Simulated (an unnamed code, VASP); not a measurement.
**Be2B in two plane-wave programs**

One calculation is typed for both programs; each brings its own data sets. How far apart do they land? The cell is taken from a series of runs on this material, whose earlier steps may have relaxed, scaled, displaced or heated it; both programs get it as it stands.

Calculated with the unnamed code; plane waves, with VASP 6.6.1 beside it; LDA.

### 1. Starting point

It takes space group Fm-3m (No. 225, cubic). Conventional cell: a = 4.670 Å, b = 4.670 Å, c = 4.670 Å, α = 90.00°, β = 90.00°, γ = 90.00°. Nearest to Be lie 4 B at 2.02 Å. B has 8 Be at 2.02 Å nearest. Farther neighbours are not listed.

### 2. The unnamed code: relaxation of cell and atoms, LDA

The unnamed code runs on its default PAW (the set named soft_2) files.

The relaxed volume is the usual yardstick between codes: in a stiff, nearly cubic crystal its relative difference is about their pressure difference at one cell divided by the bulk modulus.

The input, input.yaml:

```yaml
crystal:
  lattice:
    - [0.0, 2.335, 2.335]
    - [2.335, 0.0, 2.335]
    - [2.335, 2.335, 0.0]
  atoms:
    - { symbol: Be, position: [0.25, 0.25, 0.25] }
    - { symbol: Be, position: [0.75, 0.75, 0.75] }
    - { symbol: B, position: [0.0, 0.0, 0.0] }
kpoints:
  mp_grid: { grid: [14, 14, 14] }
hamiltonian:
  xc: lda
scf:
  occupations: { method: gaussian, width: 0.1 }
output:
  forces: true
  stress: true
  eigenvalues: true
basis:
  ecutwfc: 420.0
relax:
  adjacent_minimum: "off"
  f_tol: 0.005
  max_steps: 60
  cell: { stress_tol: 0.03 }
```

Started as:

```bash
$ dft run input.yaml --threads 4 --pin off --max-ram 8192MiB --backend cpu --events-out ev --progress --plain --runs-dir out
```

Numbers of over 12 decimals in the logs are rounded to 6 here.

Output:

```text
Engine: dft, aarch64-unknown-linux-gnu
Pseudopotentials: kind: paw
Pseudopotential: Be, paw, valence charge 2, recommended cutoff 420 eV (normal), Be.paw
Pseudopotential: B, paw, valence charge 3, recommended cutoff 420 eV (normal), B.paw
Functional definition: SPW92
  exchange = slater_x
  correlation = pw_c
Crystal: 3 atoms, lattice volume = 25.462 Å³
Basis set: ecut = 420 eV, 531 PW (Γ)
Bands: 8, of which v1, the nominal top of the filled ones, is band 4 counted from 1 (3 counted from 0)
Symmetry: 48 space group operations
Space group: Fm-3m (ITA 225), of the structure as read, at distance tolerance 2.9e-5 Å
k-points: 104 of 2744
Non-local potential: Be, projectors of the file, l = 0: 2, l = 1: 2, l = 2: 1
Non-local potential: B, projectors of the file, l = 0: 2, l = 1: 2, l = 2: 1
PAW form: soft (Blöchl's): semilocal exchange-correlation on the pseudo side does not see the compensation charge
PAW frozen core: Be, regenerated for the run's functional, and the local potential with it (the file was generated under x = pbe(κ = 0.804, μ = 0.219515), c = pbe(β = 0.066725))
PAW frozen core: B, regenerated for the run's functional, and the local potential with it (the file was generated under x = pbe(κ = 0.804, μ = 0.219515), c = pbe(β = 0.066725))
PAW one-centre angular grid: Be, 110 points (default); XC on 64 Gauss nodes
PAW one-centre angular grid: B, 110 points (default); XC on 64 Gauss nodes
Initial density: superposition of atomic densities (neutral atoms: chi_scale 0, normalization atom), corrected by the library's trained network
Initial wavefunctions: pseudopotential atomic-orbital guess
Functional: x = slater, c = lda
SCF iter   1: F=—  HF=-325.988454 eV  |F-HF|=—  |Δ(HF+E_count)|=         —  Δρ=2.51e-3  dr2=1.17e-3  ethr=1.77e-3  ⟨swp⟩=5.0  Hψ=6349  notcnv=0
preconditioner: auto → none  [metal: Δε(μ)=0.040 eV  Ē_g=11.354 eV  σ=0.100 eV  W_gap=0.22  n_scr=0 (ndim 8)  ℏωp=19.5 eV  f_vac=0.000  D(μ)=0.80/eV (n_scr^D=8)]
SCF iter   2: F=—  HF=-325.988091 eV  |F-HF|=—  |Δ(HF+E_count)|=   3.64e-4  Δρ=1.17e-3  dr2=1.87e-4  ethr=1.67e-5  ⟨swp⟩=1.2  Hψ=1681  notcnv=0
SCF iter   3: F=—  HF=-325.988022 eV  |F-HF|=—  |Δ(HF+E_count)|=   6.86e-5  Δρ=1.97e-4  dr2=9.18e-6  ethr=2.67e-6  ⟨swp⟩=1.0  Hψ=796  notcnv=0
SCF iter   4: F=—  HF=-325.988019 eV  |F-HF|=—  |Δ(HF+E_count)|=   3.22e-6  Δρ=1.02e-5  dr2=2.06e-8  ethr=1.31e-7  ⟨swp⟩=2.3  Hψ=1126  notcnv=0
iter 5 did not close the SCF: its close was put off for the readings that it lacked (scf_convergence_deferred on its scf_iter line)
SCF iter   5: F=-325.988019 eV  HF=-325.988019 eV  |F-HF|=7.82e-10  |Δ(HF+E_count)|=   7.50e-9  Δρ=2.07e-6  dr2=1.22e-9  ethr=2.94e-10  ⟨swp⟩=2.1  Hψ=1124  notcnv=0
SCF iter   6: F=-325.988019 eV  HF=-325.988019 eV  |F-HF|=2.22e-12  |Δ(HF+E_count)|=  4.02e-10  Δρ=2.14e-7  dr2=7.65e-12  ethr=1.74e-11  ⟨swp⟩=1.8  Hψ=2732  notcnv=0
SCF 1 converged in 6 iterations: F = -325.988019 eV  dr2 = 7.65e-12
  greatest PAW one-centre occupation: 0.519 electrons in one spin orbital (limit 2), on the B atom at site 2 (counted from 0), in its partial waves of l = 0
relax step   1: F+E_penalty+E_count = -325.98801906 eV  Δ(F+E_penalty+E_count) = +0.000e0 eV  max|allowed force component| = 4.009e-17 eV/Å  Δτ_max = 0.0000 Å  P = -13.870 GPa  Ω = 25.462 Å³  (6 SCF iters, dr2 threshold 1.00e-7 eV, accepted)
[...]
relax step   3: F+E_penalty+E_count = -326.10968191 eV  Δ(F+E_penalty+E_count) = -2.283e-2 eV  max|allowed force component| = 1.018e-16 eV/Å  Δτ_max = 0.0000 Å  P = +0.986 GPa  Ω = 22.744 Å³  energy of the carried Pulay correction = +1.731e-3 eV  (5 SCF iters, dr2 threshold 3.00e-7 eV, accepted)
[...]
relax step   4: F+E_penalty+E_count = -326.11002408 eV  Δ(F+E_penalty+E_count) = -3.422e-4 eV  max|allowed force component| = 7.710e-17 eV/Å  Δτ_max = 0.0000 Å  P = +0.001 GPa  Ω = 22.887 Å³  energy of the carried Pulay correction = +1.635e-3 eV  (4 SCF iters, dr2 threshold 3.00e-7 eV, accepted)
[...]
relax step   5: F+E_penalty+E_count = -326.10893455 eV  Δ(F+E_penalty+E_count) = +1.090e-3 eV  max|allowed force component| = 6.785e-17 eV/Å  Δτ_max = 0.0000 Å  P = -0.065 GPa  Ω = 22.887 Å³  stress off target by 6.46e-2 GPa  SCF on the basis re-selected at this cell (its energy is not comparable with the rows above)  (4 SCF iters)
[...]
relax step   6: F+E_penalty+E_count = -326.10894331 eV  Δ(F+E_penalty+E_count) = -8.764e-6 eV  max|allowed force component| = 6.785e-17 eV/Å  Δτ_max = 0.0000 Å  P = -0.001 GPa  Ω = 22.878 Å³  energy of the carried Pulay correction = +6.852e-6 eV  (3 SCF iters, dr2 threshold 1.04e-8 eV, accepted)
[...]
relax step   7: F+E_penalty+E_count = -326.10892622 eV  Δ(F+E_penalty+E_count) = +1.710e-5 eV  max|allowed force component| = 5.860e-17 eV/Å  Δτ_max = 0.0000 Å  P = -0.001 GPa  Ω = 22.878 Å³  stress off target by 6.67e-4 GPa  SCF on the basis re-selected at this cell (its energy is not comparable with the rows above)  (3 SCF iters)
basis re-selected at this cell: Δ(F+E_penalty+E_count) = +1.710e-5 eV, ΔP = -0.000 GPa vs the last step (what re-selecting the basis moved, of the pressure what is left beyond the Pulay correction that the steps carried, after the strain that the cell walked since its last selection, with what the two solves' SCF thresholds leave and, on support functions, any second-order correction that the steps lacked; it is no m [...]
SCF converged after 3 iterations
Free energy (F): -326.108926 eV
Harris-Foulkes:  -326.108926 eV  (|F-HF|=4.55e-13)
Internal energy: -326.105272 eV  (E = F + TS)
E sigma→0 (E₀):  -326.107099 eV
Entropy (-TS):   -0.003654 eV (-1.218 meV/atom)
Fermi energy:    7.041374 eV
--- Per-component energies (eV) ---
  E_band       = 18.419672
  E_kinetic    = 92.201911
  E_local      = -24.208588  (includes V_loc(G=0)·N_el)
  E_nonlocal   = 22.380613
  E_hartree    = 7.455042
  E_xc         = -71.759215
  E_vxc        = -80.385446  (∫ρ·V_xc dr)
  E_paw        = -183.073070  (= ΣΔE_a)
  E_vpaw       = -6.478901  (= ΣTr[D̂ρ^β])
  E_aug_tail   = -0.000004  (compensation charges beyond the density's cutoff)
  E_ewald      = -169.208369
  E_core_change = 0.106409  (= ΣΔE_core)
  E_smearing   = -0.003654  (= −TS)
  E_closure    = 0.000000  (closes the sum)
  Σ components = -326.108926   (vs F -326.108926, Δ=0.00e0)
--- Forces (eV/Å), atoms counted from 1 ---
  atom   1  Be    -0.00000000    -0.00000000    -0.00000000
  atom   2  Be     0.00000000     0.00000000     0.00000000
  atom   3  B      0.00000000    -0.00000000     0.00000000
  max |Σ_I F_I| component: 3.70e-17 eV/Å
--- Stress (GPa, compression-positive) ---
       -0.000667      -0.000000      -0.000000
       -0.000000      -0.000667      -0.000000
       -0.000000      -0.000000      -0.000667
  P = ⅓ Tr σ = -0.0007 GPa (-0.007 kbar)
--- Band table (eV; the first three rows and the last of 104) ---
  k-point 0: bands = ["-4.3699", "9.9254", "9.9254", "9.9254", "11.6046", "11.6046", "11.6046", "18.5125"]
  k-point 1: bands = ["-4.2887", "8.8511", "9.5987", "9.5987", "11.9950", "11.9950", "12.5283", "18.3613"]
  k-point 2: bands = ["-4.0453", "7.1872", "9.0349", "9.0349", "12.6708", "12.6708", "13.7497", "18.1665"]
  k-point 103: bands = ["0.4735", "2.8705", "2.9230", "3.3900", "14.4003", "15.6661", "17.5050", "17.8820"]
--- Relaxed structure (5 steps of the walk, 5 accepted, 2 SCFs on fresh bases) ---
  F+E_penalty+E_count = -326.10892622 eV   max|allowed force component| = 5.860e-17 eV/Å   (the final SCF, on the basis selected at the relaxed cell)
  cell:  # Å, volume = 22.8778 Å³
    - [0, 2.253173, 2.253173]
    - [2.253173, 0, 2.253173]
    - [2.253173, 2.253173, 0]
  atoms:
    - { symbol: Be, position: [0.25, 0.25, 0.25] }
    - { symbol: Be, position: [0.750000, 0.750000, 0.750000] }
    - { symbol: B, position: [0, 0, 0] }
```

Wall time 2.6 s (4 threads of Arm Neoverse V2, shared host); peak memory 0.31 GiB.

In the SCF lines HF is the Harris–Foulkes energy and dr2 the Hartree energy of the density residual, in eV; the loop may stop once dr2 is under the threshold and the program's other checks hold. Hψ counts applications of the Hamiltonian.

### 3. VASP: relaxation of cell and atoms, LDA

The same cell, functional (in two slightly different forms), mesh and smearing now go to VASP, with its own data sets.

Lines of VASP's logs that name or quote its potential files are left out.

The input, INCAR:

```
SYSTEM = Be2B
  PREC = Accurate
  ENCUT = 600
  EDIFF = 1E-7
  ISMEAR = 0
  SIGMA = 0.1
  LREAL = .FALSE.
  LASPH = .TRUE.
  NELM = 60
  ALGO = Normal
  ISIF = 3
  LWAVE = .FALSE.
  LCHARG = .FALSE.
  IBRION = 2
  NSW = 80
  EDIFFG = -0.005
```

The input, POSCAR:

```
Be2B
1.0
    0.0000000000      2.3350000000      2.3350000000
    2.3350000000      0.0000000000      2.3350000000
    2.3350000000      2.3350000000      0.0000000000
Be B
2 1
Direct
    0.2500000000      0.2500000000      0.2500000000
    0.7500000000      0.7500000000      0.7500000000
    0.0000000000      0.0000000000      0.0000000000
```

The input, KPOINTS:

```
regular mesh
0
G
  14 14 14
  0 0 0
```

PAW data sets: Be and B (LDA family, release 64).

Started as:

```bash
$ mpirun -np 1 vasp_std > vasp.out
```

Output:

```text
[banner, memory and clock lines left out]
POSCAR found type information on POSCAR BeB
 POSCAR found :  2 types and       3 ions
 LDA part: xc-table for (Slater(with rela. corr.)+CA(PZ))
 , standard interpolation
 POSCAR, INCAR and KPOINTS ok, starting setup
 FFT: planning ... GRIDC
 FFT: planning ... GRID_SOFT
 FFT: planning ... GRID
 WAVECAR not read
 entering main loop
N       E                     dE             d eps       ncg     rms          rms(c)
DAV:   1     0.112196632639E+01    0.11220E+01   -0.32005E+03  1456   0.894E+02
DAV:   2    -0.158551427159E+02   -0.16977E+02   -0.16498E+02  2142   0.105E+02
DAV:   3    -0.160492845974E+02   -0.19414E+00   -0.19110E+00  1939   0.135E+01
DAV:   4    -0.160495845651E+02   -0.29997E-03   -0.29993E-03  2282   0.455E-01
DAV:   5    -0.160495847534E+02   -0.18829E-06   -0.18869E-06  1939   0.687E-03    0.292E+00
DAV:   6    -0.157019792955E+02    0.34761E+00   -0.77532E-01  1666   0.517E+00    0.137E+00
DAV:   7    -0.156422827117E+02    0.59697E-01   -0.16794E-01  2002   0.240E+00    0.534E-01
DAV:   8    -0.156366820963E+02    0.56006E-02   -0.51161E-03  1771   0.684E-01    0.299E-02
DAV:   9    -0.156366889126E+02   -0.68163E-05   -0.24692E-05  2135   0.483E-02    0.196E-02
DAV:  10    -0.156366872282E+02    0.16843E-05   -0.42230E-06  1848   0.227E-02    0.909E-04
DAV:  11    -0.156366872268E+02    0.14718E-08   -0.16821E-07  1946   0.282E-03
   1 F= -.15636687E+02 E0= -.15634689E+02  d E =-.156367E+02
       N       E                     dE             d eps       ncg     rms          rms(c)
DAV:   1    -0.157794549655E+02   -0.14277E+00   -0.13155E+00  1477   0.145E+01    0.782E-01
DAV:   2    -0.157567997472E+02    0.22655E-01   -0.48607E-02  1806   0.190E+00    0.337E-01
DAV:   3    -0.157526221867E+02    0.41776E-02   -0.15970E-02  1722   0.814E-01    0.837E-02
DAV:   4    -0.157523599828E+02    0.26220E-03   -0.60366E-04  1792   0.197E-01    0.231E-02
DAV:   5    -0.157523310319E+02    0.28951E-04   -0.14347E-04  1722   0.781E-02    0.253E-03
DAV:   6    -0.157523309249E+02    0.10696E-06   -0.10809E-06  2107   0.116E-02    0.760E-04
DAV:   7    -0.157523309174E+02    0.75422E-08   -0.31216E-08  1435   0.123E-03
   2 F= -.15752331E+02 E0= -.15750502E+02  d E =-.115644E+00
       N       E                     dE             d eps       ncg     rms          rms(c)
DAV:   1    -0.157523584198E+02   -0.27495E-04   -0.21598E-04  1498   0.184E-01    0.102E-02
DAV:   2    -0.157523545821E+02    0.38377E-05   -0.81565E-06  1834   0.250E-02    0.437E-03
DAV:   3    -0.157523538646E+02    0.71747E-06   -0.26921E-06  1715   0.106E-02    0.109E-03
DAV:   4    -0.157523538187E+02    0.45915E-07   -0.10135E-07  1113   0.260E-03
   3 F= -.15752354E+02 E0= -.15750521E+02  d E =-.115667E+00
[... lines that VASP prints between these steps are left out, but for these:]
 reached required accuracy - stopping structural energy minimisation
```

From OUTCAR (step 3):

```text
 ion  position               nearest neighbor table
   1  0.250  0.250  0.250-   3 2.02   3 2.02   3 2.02   3 2.02   2 2.33   2 2.33   2 2.33   2 2.33
                             2 2.33   2 2.33
   2  0.750  0.750  0.750-   3 2.02   3 2.02   3 2.02   3 2.02   1 2.33   1 2.33   1 2.33   1 2.33
                             1 2.33   1 2.33
   3  0.000  0.000  0.000-   2 2.02   2 2.02   2 2.02   1 2.02   2 2.02   1 2.02   1 2.02   1 2.02

----------------------------------------------------------------------------------------

  volume of cell :      25.4619

  direct lattice vectors                    reciprocal lattice vectors
     0.000000000  2.335000000  2.335000000    -0.214132762  0.214132762  0.214132762
     2.335000000  0.000000000  2.335000000     0.214132762 -0.214132762  0.214132762
     2.335000000  2.335000000  0.000000000     0.214132762  0.214132762 -0.214132762

 Following reciprocal coordinates:
            Coordinates               Weight
  0.000000  0.000000  0.000000      1.000000
  0.071429  0.000000  0.000000      8.000000
  0.142857  0.000000  0.000000      8.000000
  0.214286  0.000000  0.000000      8.000000
  0.285714  0.000000  0.000000      8.000000
  0.357143  0.000000  0.000000      8.000000
  0.428571  0.000000  0.000000      8.000000
  0.500000  0.000000  0.000000      4.000000
  0.071429  0.071429  0.000000      6.000000
  0.142857  0.071429  0.000000     24.000000
  0.214286  0.071429  0.000000     24.000000
  0.285714  0.071429  0.000000     24.000000
  0.357143  0.071429  0.000000     24.000000
  0.428571  0.071429  0.000000     24.000000
  0.500000  0.071429  0.000000     24.000000
 -0.428571  0.071429  0.000000     24.000000
 -0.357143  0.071429  0.000000     24.000000
 -0.285714  0.071429  0.000000     24.000000
 -0.214286  0.071429  0.000000     24.000000
 -0.142857  0.071429  0.000000     24.000000
 -0.071429  0.071429  0.000000     12.000000
[...]
2       8.1943      0.00000
      3       8.1943      0.00000
      4       8.1943      0.00000
      5       9.8739      0.00000
      6       9.8739      0.00000
      7       9.8739      0.00000

 k-point     2 :       0.0714    0.0000    0.0000
  band No.  band energies     occupation
      1      -5.9996      2.00000
      2       7.1222      0.00000
      3       7.8685      0.00000
      4       7.8685      0.00000
      5      10.2632      0.00000
      6      10.2632      0.00000
      7      10.7952      0.00000

 k-point     3 :       0.1429    0.0000    0.0000
  band No.  band energies     occupation
      1      -5.7564      2.00000
      2       5.4612      0.04003
      3       7.3060      0.00000
      4       7.3060      0.00000
      5      10.9378      0.00000
      6      10.9378      0.00000
      7      12.0144      0.00000

 k-point     4 :       0.2143    0.0000    0.0000
  band No.  band energies     occupation
      1      -5.3522      2.00000
      2       3.7751      2.00000
      3       6.7956      0.00000
      4       6.7956      0.00000
      5      11.3799      0.00000
      6      11.3799      0.00000
      7      13.0124      0.00000

 [... further k-points ...]

------------------------ aborting loop because EDIFF is reached ----------------------------------------

  FORCE on cell =-STRESS in cart. coord.  units (eV):
  Direction    XX          YY          ZZ          XY          YZ          ZX
  --------------------------------------------------------------------------------------
  augment    -0.26438    -0.26438    -0.26438    -0.00000    -0.00000    -0.00000
  -------------------------------------------------------------------------------------
  Total        0.0011225      0.0011225      0.0011225      0.0000000     -0.0000000      0.0000000
  in kB        0.0784230      0.0784230      0.0784230      0.0000000     -0.0000000      0.0000000
  external PRESSURE =       0.0784230 kB  Pullay stress =       0.0000000 kB

 VOLUME and BASIS-vectors are now :
 -----------------------------------------------------------------------------
  energy-cutoff  :      600.00
  volume of cell :       22.93
      direct lattice vectors                 reciprocal lattice vectors
     0.000000000  2.254992010  2.254992010    -0.221730276  0.221730276  0.221730276
     2.254992010  0.000000000  2.254992010     0.221730276 -0.221730276  0.221730276
     2.254992010  2.254992010 -0.000000000     0.221730276  0.221730276 -0.221730276

 POSITION                                       TOTAL-FORCE (eV/Angst)
 -----------------------------------------------------------------------------------
      1.12750      1.12750      1.12750        -0.000000     -0.000000     -0.000000
      3.38249      3.38249      3.38249         0.000000      0.000000      0.000000
      0.00000      0.00000      0.00000         0.000000     -0.000000      0.000000
 -----------------------------------------------------------------------------------
    total drift:                               -0.000000     -0.000000      0.000000

  FREE ENERGIE OF THE ION-ELECTRON SYSTEM (eV)
  ---------------------------------------------------
  free  energy   TOTEN  =       -15.7523538187 eV

  energy  without entropy=      -15.7486891287  energy(sigma->0) =      -15.75052147

 reached required accuracy - stopping structural energy minimisation

[... 20 further parts left out ...]
```

CONTCAR:

```
Be2B
   1.00000000000000
     0.0000000000000000    2.2549920097931118    2.2549920097931118
     2.2549920097931118    0.0000000000000000    2.2549920097931118
     2.2549920097931118    2.2549920097931118   -0.0000000000000000
  Be              B
     2     1
Direct
     0.2500000000000000    0.2500000000000000    0.2500000000000000
     0.7500000000000000    0.7500000000000000    0.7500000000000000
     0.0000000000000000    0.0000000000000000    0.0000000000000000
```

### 4. Comparison

Known differences besides the potentials themselves: the two LDA forms differ slightly; the cutoff is 420 eV in the unnamed code and 600 eV in VASP; VASP's log shows a relativistic correction to its local exchange, the unnamed code's none; the unnamed code adds a Pulay correction to the stress that steers its cell, VASP none. Total energies have different zeros and are not compared.

The two programs side by side:

| quantity | unnamed code | VASP | difference |
| --- | --- | --- | --- |
| volume (Å³) | 22.88 | 22.93 | -0.24 % |
| edge a after relaxation, in the typed setting (Å) | 3.187 | 3.189 | -0.08 % |

### 5. What came out

| Item | Value |
| --- | --- |
| difference in volume (relaxation of cell and atoms, LDA) | -0.24 % |

**Reading.** The difference in volume is -0.24 % (relaxation of cell and atoms, LDA), within the 1.2 % picked in this series as the mark of a large difference, as far as the stopping tolerances let one tell. How closely two codes agree says nothing of how well the functional describes the real material.

[Lines on the potential files, build, host, timing and source positions are cut from VASP's logs without a mark.]

[Logs are printed without paths, hosts, clocks, repeated set-up lines and the standing remarks that a program may print on its own settings, such as how far it seeks lower states.]

[Hosts, paths, dates, database ids (printed as entryN), source tags and the programs' standing remarks are cut or masked in the printed files.]

[VASP runs that did not converge can be left out without a line of their own.]
